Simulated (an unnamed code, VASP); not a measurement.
# Cross-check of GaAsO4 (P3_121) between VASP and the unnamed code

Aim: how closely do two programs agree when they are given the same cell, functional and k mesh? The cell is taken from a series of runs on this material, whose earlier steps may have relaxed, scaled, displaced or heated it; both programs get it as it stands.

Method: plane waves, with VASP 6.6.1 beside it; r2SCAN, in the unnamed code.

## (1) The structure

The structure is trigonal, space group P3_121 (No. 152). The conventional cell has a = 4.986 Å, b = 4.986 Å, c = 11.463 Å, α = 90.00°, β = 90.00°, γ = 120.00°. Nearest to Ga lie 4 O at 1.83 to 1.84 Å. Nearest to As lie 4 O at 1.69 Å. Nearest to O lie 1 As at 1.69 Å and 1 Ga at 1.84 Å. Nearest to O lie 1 As at 1.69 Å and 1 Ga at 1.83 Å. Farther neighbours and most contacts between anions are not listed.

## (2) VASP: relaxation of cell and atoms, r2SCAN

The relaxed volume is the usual yardstick between codes: in a stiff, nearly cubic crystal its relative difference is about their pressure difference at one cell divided by the bulk modulus.

Lines of VASP's logs that name or quote its potential files are left out.

Input file INCAR:

```
SYSTEM = GaAsO4
PREC = Accurate
ENCUT = 660
EDIFF = 1E-07
NELM = 120
ISMEAR = -1
SIGMA = 0.01
LREAL = .FALSE.
ALGO = Normal
METAGGA = R2SCAN
LASPH = .TRUE.
NBANDS = 81
LORBIT = 11
LWAVE = .FALSE.
LCHARG = .FALSE.
ISIF = 3
IBRION = 2
NSW = 80
EDIFFG = -0.005
GGA_COMPAT = .FALSE.
NELMIN = 4
EFERMI = MIDGAP
LMIXTAU = .TRUE.
KPAR = 4
```

Input file POSCAR:

```
GaAsO4
1.0
    4.9859030000      0.0000000000      0.0000000000
   -2.4929510000      4.3179190000      0.0000000000
    0.0000000000      0.0000000000     11.4626590000
Ga As O
3 3 12
Direct
    0.4484861686      0.9999999328      0.3333333333
    0.9999999473      0.4484861541      0.6666666667
    0.5515137260      0.5515137115      1.0000000000
    0.4467040354      0.9999999328      0.8333333333
    0.9999999473      0.4467040209      0.1666666667
    0.5532958592      0.5532958447      0.5000000000
    0.2990099470      0.3951651121      0.1290484317
    0.6048347679      0.9038447532      0.4623817650
    0.0961551269      0.7009899331      0.7957150983
    0.9038447677      0.6048347534      0.5376182350
    0.7009899476      0.0961551124      0.2042849017
    0.3951651266      0.2990099325      0.8709515683
    0.3960674998      0.3207089188      0.3823645107
    0.6792909613      0.0753584994      0.7156978440
    0.9246413807      0.6039323802      0.0490311774
    0.0753585139      0.6792909468      0.2843021559
    0.6039323947      0.9246413662      0.9509688226
    0.3207089333      0.3960674853      0.6176354893
```

Input file KPOINTS:

```
Automatic mesh
0
Gamma
6 6 3
0 0 0
```

The projector-augmented-wave data sets are Ga_d, As and O (PBE family, release 64).

Command:

```sh
mpirun -np 4 vasp_std
```

Numbers of over 12 decimals in the logs are rounded to 6 here.

What it wrote:

```text
[banner, memory and clock lines left out]
running    4 mpi-ranks, on    1 nodes
 distrk:  each k-point on    1 cores,    4 groups
 distr:  one band on    1 cores,    1 groups

 POSCAR found type information on POSCAR GaAsO
 POSCAR found :  3 types and      18 ions
|                                                                             |
|               ----> ADVICE to this user running VASP <----                  |
|                                                                             |
|     You have a (more or less) 'large supercell' and for larger cells it     |
|     might be more efficient to use real-space projection operators.         |
|     Therefore, try LREAL= Auto in the INCAR file.                           |
|     Mind: For very accurate calculation, you might also keep the            |
|     reciprocal projection scheme (i.e. LREAL=.FALSE.).                      |
|                                                                             |

|                                                                             |
|               ----> ADVICE to this user running VASP <----                  |
|                                                                             |
|     You enforced a specific xc type in the INCAR file but a different       |
|     [... a line on the potential file left out ...]
|     I HOPE YOU KNOW WHAT YOU ARE DOING!                                     |
|                                                                             |

 LDA part: xc-table for (None), standard interpolation
 POSCAR, INCAR and KPOINTS ok, starting setup
 FFT: planning ... GRIDC
 FFT: planning ... GRID_SOFT
 FFT: planning ... GRID
 WAVECAR not read
 entering main loop
       N       E                     dE             d eps       ncg     rms          rms(c)
DAV:   1     0.190378500875E+04    0.19038E+04   -0.65325E+04  3341   0.245E+03
DAV:   2     0.224127193604E+03   -0.16797E+04   -0.15345E+04  3050   0.776E+02
DAV:   3    -0.192121722510E+03   -0.41625E+03   -0.40259E+03  3220   0.265E+02
DAV:   4    -0.228147774654E+03   -0.36026E+02   -0.35499E+02  3636   0.847E+01
DAV:   5    -0.229482439241E+03   -0.13347E+01   -0.13287E+01  3850   0.155E+01    0.268E+01
DAV:   6    -0.195900070187E+03    0.33582E+02   -0.42088E+01  4315   0.465E+01    0.112E+01
DAV:   7    -0.184071512999E+03    0.11829E+02   -0.79929E+00  3154   0.128E+01    0.507E+00
DAV:   8    -0.194773936967E+03   -0.10702E+02   -0.28379E+00  3617   0.156E+01    0.208E+00
DAV:   9    -0.176245014180E+03    0.18529E+02   -0.28384E+00  4113   0.124E+01    0.190E+00
DAV:  10    -0.178603254396E+03   -0.23582E+01   -0.10420E+00  3044   0.447E+00    0.785E-01
DAV:  11    -0.178394619272E+03    0.20864E+00   -0.12259E-01  3667   0.197E+00    0.451E-01
DAV:  12    -0.179623058695E+03   -0.12284E+01   -0.64518E-01  2932   0.446E+00    0.126E-01
DAV:  13    -0.179661035978E+03   -0.37977E-01   -0.77757E-02  3220   0.172E+00    0.108E-01
DAV:  14    -0.179672371815E+03   -0.11336E-01   -0.27213E-03  4361   0.477E-01    0.739E-02
[...]
DAV:  19    -0.179679884246E+03   -0.13852E-03   -0.71234E-05  3268   0.463E-02    0.515E-03
DAV:  20    -0.179679896399E+03   -0.12152E-04   -0.15975E-05  3893   0.287E-02    0.400E-03
DAV:  21    -0.179679897438E+03   -0.10397E-05   -0.23207E-06  3820   0.108E-02    0.350E-03
DAV:  22    -0.179679896105E+03    0.13330E-05   -0.10154E-06  3619   0.818E-03    0.150E-03
DAV:  23    -0.179679896290E+03   -0.18501E-06   -0.16708E-07  2180   0.258E-03    0.719E-04
DAV:  24    -0.179679897762E+03   -0.14722E-05   -0.21206E-07  2266   0.347E-03    0.239E-04
DAV:  25    -0.179679897661E+03    0.10149E-06   -0.15611E-07  2188   0.250E-03    0.216E-04
DAV:  26    -0.179679897583E+03    0.77922E-07   -0.23198E-08  1929   0.119E-03
   1 F= -.17967990E+03 E0= -.17967990E+03  d E =-.179680E+03
[... from here on, the cycles between the ionic steps are left out ...]
   2 F= -.17967994E+03 E0= -.17967994E+03  d E =-.396430E-04
   3 F= -.17967996E+03 E0= -.17967996E+03  d E =-.605792E-04
   4 F= -.17968001E+03 E0= -.17968001E+03  d E =-.551559E-04
   5 F= -.17968004E+03 E0= -.17968004E+03  d E =-.795921E-04
   6 F= -.17968005E+03 E0= -.17968005E+03  d E =-.933094E-04
   7 F= -.17968005E+03 E0= -.17968005E+03  d E =-.937169E-04
   8 F= -.17968007E+03 E0= -.17968007E+03  d E =-.196967E-04
   9 F= -.17968007E+03 E0= -.17968007E+03  d E =-.196984E-04
  10 F= -.17968008E+03 E0= -.17968008E+03  d E =-.380358E-05
 trial-energy change:   -0.000004  1 .order   -0.000008   -0.000018    0.000002
 step:   0.2913(harm=  0.4427)  dis= 0.00012  next Energy=  -179.680076 (dE=-0.437E-05)
 bond charge predicted
       N       E                     dE             d eps       ncg     rms          rms(c)
DAV:   1    -0.179680075705E+03   -0.32051E-06   -0.38935E-04  3118   0.932E-02    0.109E-02
DAV:   2    -0.179680074581E+03    0.11247E-05   -0.20611E-05  3506   0.280E-02    0.500E-03
DAV:   3    -0.179680075254E+03   -0.67285E-06   -0.26890E-06  3758   0.811E-03    0.195E-03
DAV:   4    -0.179680075724E+03   -0.47075E-06   -0.70388E-07  2679   0.583E-03    0.784E-04
DAV:   5    -0.179680076216E+03   -0.49163E-06   -0.39153E-07  2252   0.380E-03    0.236E-04
DAV:   6    -0.179680076441E+03   -0.22511E-06   -0.11063E-07  1910   0.190E-03    0.169E-04
DAV:   7    -0.179680076449E+03   -0.80581E-08   -0.88687E-09  1680   0.680E-04
  11 F= -.17968008E+03 E0= -.17968008E+03  d E =-.487156E-05
 curvature:   4.44 expect dE= 0.440E-04 dE for cont linesearch  0.142E-04
 trial: gam=-0.08163 g(F)=  0.966E-05 g(S)=  0.267E-06 ort = 0.130E-04 (trialstep = 0.444E+00)
 search vector abs. value=  0.816E-05
 reached required accuracy - stopping structural energy minimisation
```

Parts of OUTCAR (step 2):

```text
ion  position               nearest neighbor table
   1  0.448  1.000  0.333-  13 1.83  16 1.83   8 1.84  11 1.84
   2  1.000  0.448  0.667-  18 1.83  14 1.83  10 1.84   9 1.84
   3  0.552  0.552  0.000-  15 1.83  17 1.83   7 1.84  12 1.84
   4  0.447  1.000  0.833-  12 1.69   9 1.69  17 1.69  14 1.69
   5  1.000  0.447  0.167-   7 1.69  11 1.69  15 1.69  16 1.69
   6  0.553  0.553  0.500-  10 1.69   8 1.69  18 1.69  13 1.69
   7  0.299  0.395  0.129-   5 1.69   3 1.84
   8  0.605  0.904  0.462-   6 1.69   1 1.84
   9  0.096  0.701  0.796-   4 1.69   2 1.84
  10  0.904  0.605  0.538-   6 1.69   2 1.84
  11  0.701  0.096  0.204-   5 1.69   1 1.84
  12  0.395  0.299  0.871-   4 1.69   3 1.84
  13  0.396  0.321  0.382-   6 1.69   1 1.83
  14  0.679  0.075  0.716-   4 1.69   2 1.83
  15  0.925  0.604  0.049-   5 1.69   3 1.83
  16  0.075  0.679  0.284-   5 1.69   1 1.83
  17  0.604  0.925  0.951-   4 1.69   3 1.83
  18  0.321  0.396  0.618-   6 1.69   2 1.83

  LATTYP: Found a hexagonal cell.
 ALAT       =     4.9859030000
 C/A-ratio  =     2.2990136391

 Subroutine GETGRP returns: Found  6 space group operations
 (whereof  2 operations were pure point group operations)

The static configuration has the point symmetry C_2 .
 The point group associated with its full space group is D_3 .

 Found     17 irreducible k-points:

   k-points           NKPTS =     17   k-points in BZ     NKDIM =     17   number of bands    NBANDS=     81

   dimension x,y,z NGX =    42 NGY =   42 NGZ =   96
   dimension x,y,z NGXF=    84 NGYF=   84 NGZF=  192

   ENCUT  =  660.0 eV  48.51 Ry    6.96 a.u.  10.44 10.44 24.01*2*pi/ulx,y,z

   NELECT =     126.0000    total number of electrons

 k-points in reciprocal lattice and weights: Automatic mesh
   0.00000000  0.00000000  0.00000000       0.009
   0.16666667 -0.00000000  0.00000000       0.056
   0.33333333 -0.00000000  0.00000000       0.056
   0.50000000 -0.00000000  0.00000000       0.028
   0.16666667  0.16666667  0.00000000       0.056
   0.33333333  0.16666667  0.00000000       0.111
   0.33333333  0.33333333  0.00000000       0.019
   0.00000000  0.00000000  0.33333333       0.019
   0.16666667 -0.00000000  0.33333333       0.056
[...]
-0.16666667  0.50000000  0.33333333       0.111
   0.33333333  0.33333333  0.33333333       0.037

 average (electrostatic) potential at core
       1 -72.3834       2 -72.3834       3 -72.3834       4 -58.8158       5 -58.8158
       6 -58.8158       7 -77.0384       8 -77.0384       9 -77.0384      10 -77.0384
      11 -77.0384      12 -77.0384      13 -77.0285      14 -77.0285      15 -77.0285
      16 -77.0285      17 -77.0285      18 -77.0286

 E-fermi :   1.8237

 k-point     1 :       0.0000    0.0000    0.0000
  band No.  band energies     occupation
    ...
     59      -0.6021      2.00000
     60      -0.5984      2.00000
     61      -0.3313      2.00000
     62      -0.2439      2.00000
     63      -0.2439      2.00000
     64       3.8274      0.00000
     65       5.7130      0.00000
     66       5.7130      0.00000
     67       7.9899      0.00000
     68       7.9899      0.00000
    ...

 k-point     2 :       0.1667   -0.0000    0.0000
  band No.  band energies     occupation
    ...
     59      -0.5760      2.00000
     60      -0.5320      2.00000
     61      -0.3433      2.00000
     62      -0.2662      2.00000
     63      -0.2274      2.00000
     64       4.2818      0.00000
     65       5.7851      0.00000
     66       5.9383      0.00000
     67       7.8640      0.00000
     68       7.9184      0.00000
    ...

 k-point     3 :       0.3333   -0.0000    0.0000
  band No.  band energies     occupation
    ...
     59      -0.5226      2.00000
     60      -0.4393      2.00000
     61      -0.3075      2.00000
     62      -0.2488      2.00000
     63      -0.2068      2.00000
     64       5.2053      0.00000
     65       5.9560      0.00000
     66       6.4446      0.00000
     67       7.4888      0.00000
     68       7.7139      0.00000
    ...

  Total       -0.0046730     -0.0046730      0.0074832     -0.0000000      0.0000000      0.0000000
  in kB       -0.0303485     -0.0303485      0.0485993     -0.0000000      0.0000000      0.0000000
  external PRESSURE =      -0.0040326 kB  Pullay stress =       0.0000000 kB

  energy-cutoff  :      660.00
  volume of cell :      246.70
      direct lattice vectors                 reciprocal lattice vectors
     4.984456718 -0.000000000  0.000000000     0.200623670  0.115830098  0.000000000
    -2.492227859  4.316666483 -0.000000000     0.000000000  0.231660242 -0.000000000
    -0.000000000  0.000000000 11.465739124    -0.000000000  0.000000000  0.087216357

 POSITION                                       TOTAL-FORCE (eV/Angst)
 -----------------------------------------------------------------------------------
     -0.25437      4.31667      3.82191         0.001589     -0.000000     -0.000000
      3.86553      1.93804      7.64383        -0.000794      0.001376     -0.000000
      1.37330      2.37862     -0.00000        -0.000794     -0.001376     -0.000000
     -0.26472      4.31667      9.55478        -0.003705      0.000000     -0.000000
      3.87070      1.92908      1.91096         0.001852     -0.003208     -0.000000
      1.37847      2.38759      5.73287         0.001852      0.003208     -0.000000
      0.50507      1.70434      1.47954        -0.000674     -0.001610     -0.001215
      0.76369      3.90190      5.30146         0.001732      0.000222     -0.001215
     -1.26876      3.02709      9.12337        -0.001058      0.001389     -0.001215
      2.99730      2.61232      6.16428        -0.000674      0.001610      0.001215
      3.25592      0.41477      2.34237         0.001732     -0.000222      0.001215
      1.22347      1.28958      9.98620        -0.001058     -0.001389      0.001215
      1.17533      1.38387      4.38363         0.003374     -0.002336      0.001966
      3.19833      0.32593      8.20554         0.000336      0.004090      0.001966
      3.10303      2.60687      0.56172        -0.003710     -0.001754      0.001966
     -1.31690      2.93280      3.26020         0.003374      0.002336     -0.001966
      0.70610      3.99074     10.90402         0.000336     -0.004090     -0.001966
      0.61080      1.70980      7.08211        -0.003710      0.001754     -0.001966
 -----------------------------------------------------------------------------------
    total drift:                                0.001525      0.004598      0.000002

  FREE ENERGIE OF THE ION-ELECTRON SYSTEM (eV)
  ---------------------------------------------------
  free  energy   TOTEN  =      -179.6800764491 eV

  energy  without entropy=     -179.6800764491  energy(sigma->0) =     -179.68007645

 reached required accuracy - stopping structural energy minimisation

 total charge
# of ion       s       p       d       tot
------------------------------------------
    1        0.659   0.797  10.287  11.743
    2        0.659   0.797  10.287  11.743
    3        0.659   0.797  10.287  11.743
    4        1.058   1.449   0.456   2.964
    5        1.058   1.449   0.456   2.964
    6        1.058   1.449   0.456   2.964
    7        1.566   3.541   0.000   5.107
    8        1.566   3.541   0.000   5.107
    9        1.566   3.541   0.000   5.107
   10        1.566   3.541   0.000   5.107
   11        1.566   3.541   0.000   5.107
   12        1.566   3.541   0.000   5.107
   13        1.566   3.543   0.000   5.109
   14        1.566   3.543   0.000   5.109
   15        1.566   3.543   0.000   5.109
   16        1.566   3.543   0.000   5.109
   17        1.566   3.543   0.000   5.109
   18        1.566   3.543   0.000   5.109
--------------------------------------------------
tot         23.945  49.238  32.230 105.413

[... 3 further parts left out ...]
```

CONTCAR:

```
GaAsO4
   1.00000000000000
     4.9844567183089348   -0.0000000001675471    0.0000000000000000
    -2.4922278594446046    4.3166664831012804   -0.0000000000000000
    -0.0000000000000000    0.0000000000000000   11.4657391236758759
  Ga              As              O
     3     3    12
Direct
     0.4489671006945955    0.9999999328000075    0.3333333332999970
     0.9999999473000041    0.4489670861946006    0.6666666667000030
     0.5510327939054001    0.5510327794053963    0.0000000000000000
     0.4468907706199876    0.9999999328000027    0.8333333332999970
     0.9999999472999984    0.4468907561199847    0.1666666667000030
     0.5531091239800131    0.5531091094800173    0.5000000000000000
     0.2987434821050666    0.3948284897789323    0.1290403992265077
     0.6051713902210681    0.9039149106261364    0.4623737325265118
     0.0960849694738701    0.7012563979949290    0.7957070658265087
     0.9039149251261396    0.6051713757210657    0.5376262674734883
     0.7012564124949314    0.0960849549738668    0.2042929341734911
     0.3948285042789285    0.2987434676050632    0.8709596007734924
     0.3960917737896302    0.3205870709947263    0.3823241711256004
     0.6794128091052752    0.0755046211949101    0.7156575044255974
     0.9244952589050923    0.6039081062103610    0.0489908378256034
     0.0755046356949128    0.6794127946052795    0.2843424954744008
     0.6039081207103639    0.9244952444050889    0.9510091621743967
     0.3205870854947227    0.3960917592896345    0.6176758288743996
```

The gap is read on the k-mesh alone, so it is an upper bound where the band edges lie off the mesh. The run keeps the 6 symmetry operations of its start, so it cannot find a distortion of lower symmetry.

[end of part 1 of 2]

[Lines on the potential files, build, host, timing and source positions are cut from VASP's logs without a mark.]

[Logs are printed without paths, hosts, clocks, repeated set-up lines and the standing remarks that a program may print on its own settings, such as how far it seeks lower states.]

[Hosts, paths, dates, database ids (printed as entryN), source tags and the programs' standing remarks are cut or masked in the printed files.]

[VASP runs that did not converge can be left out without a line of their own.]
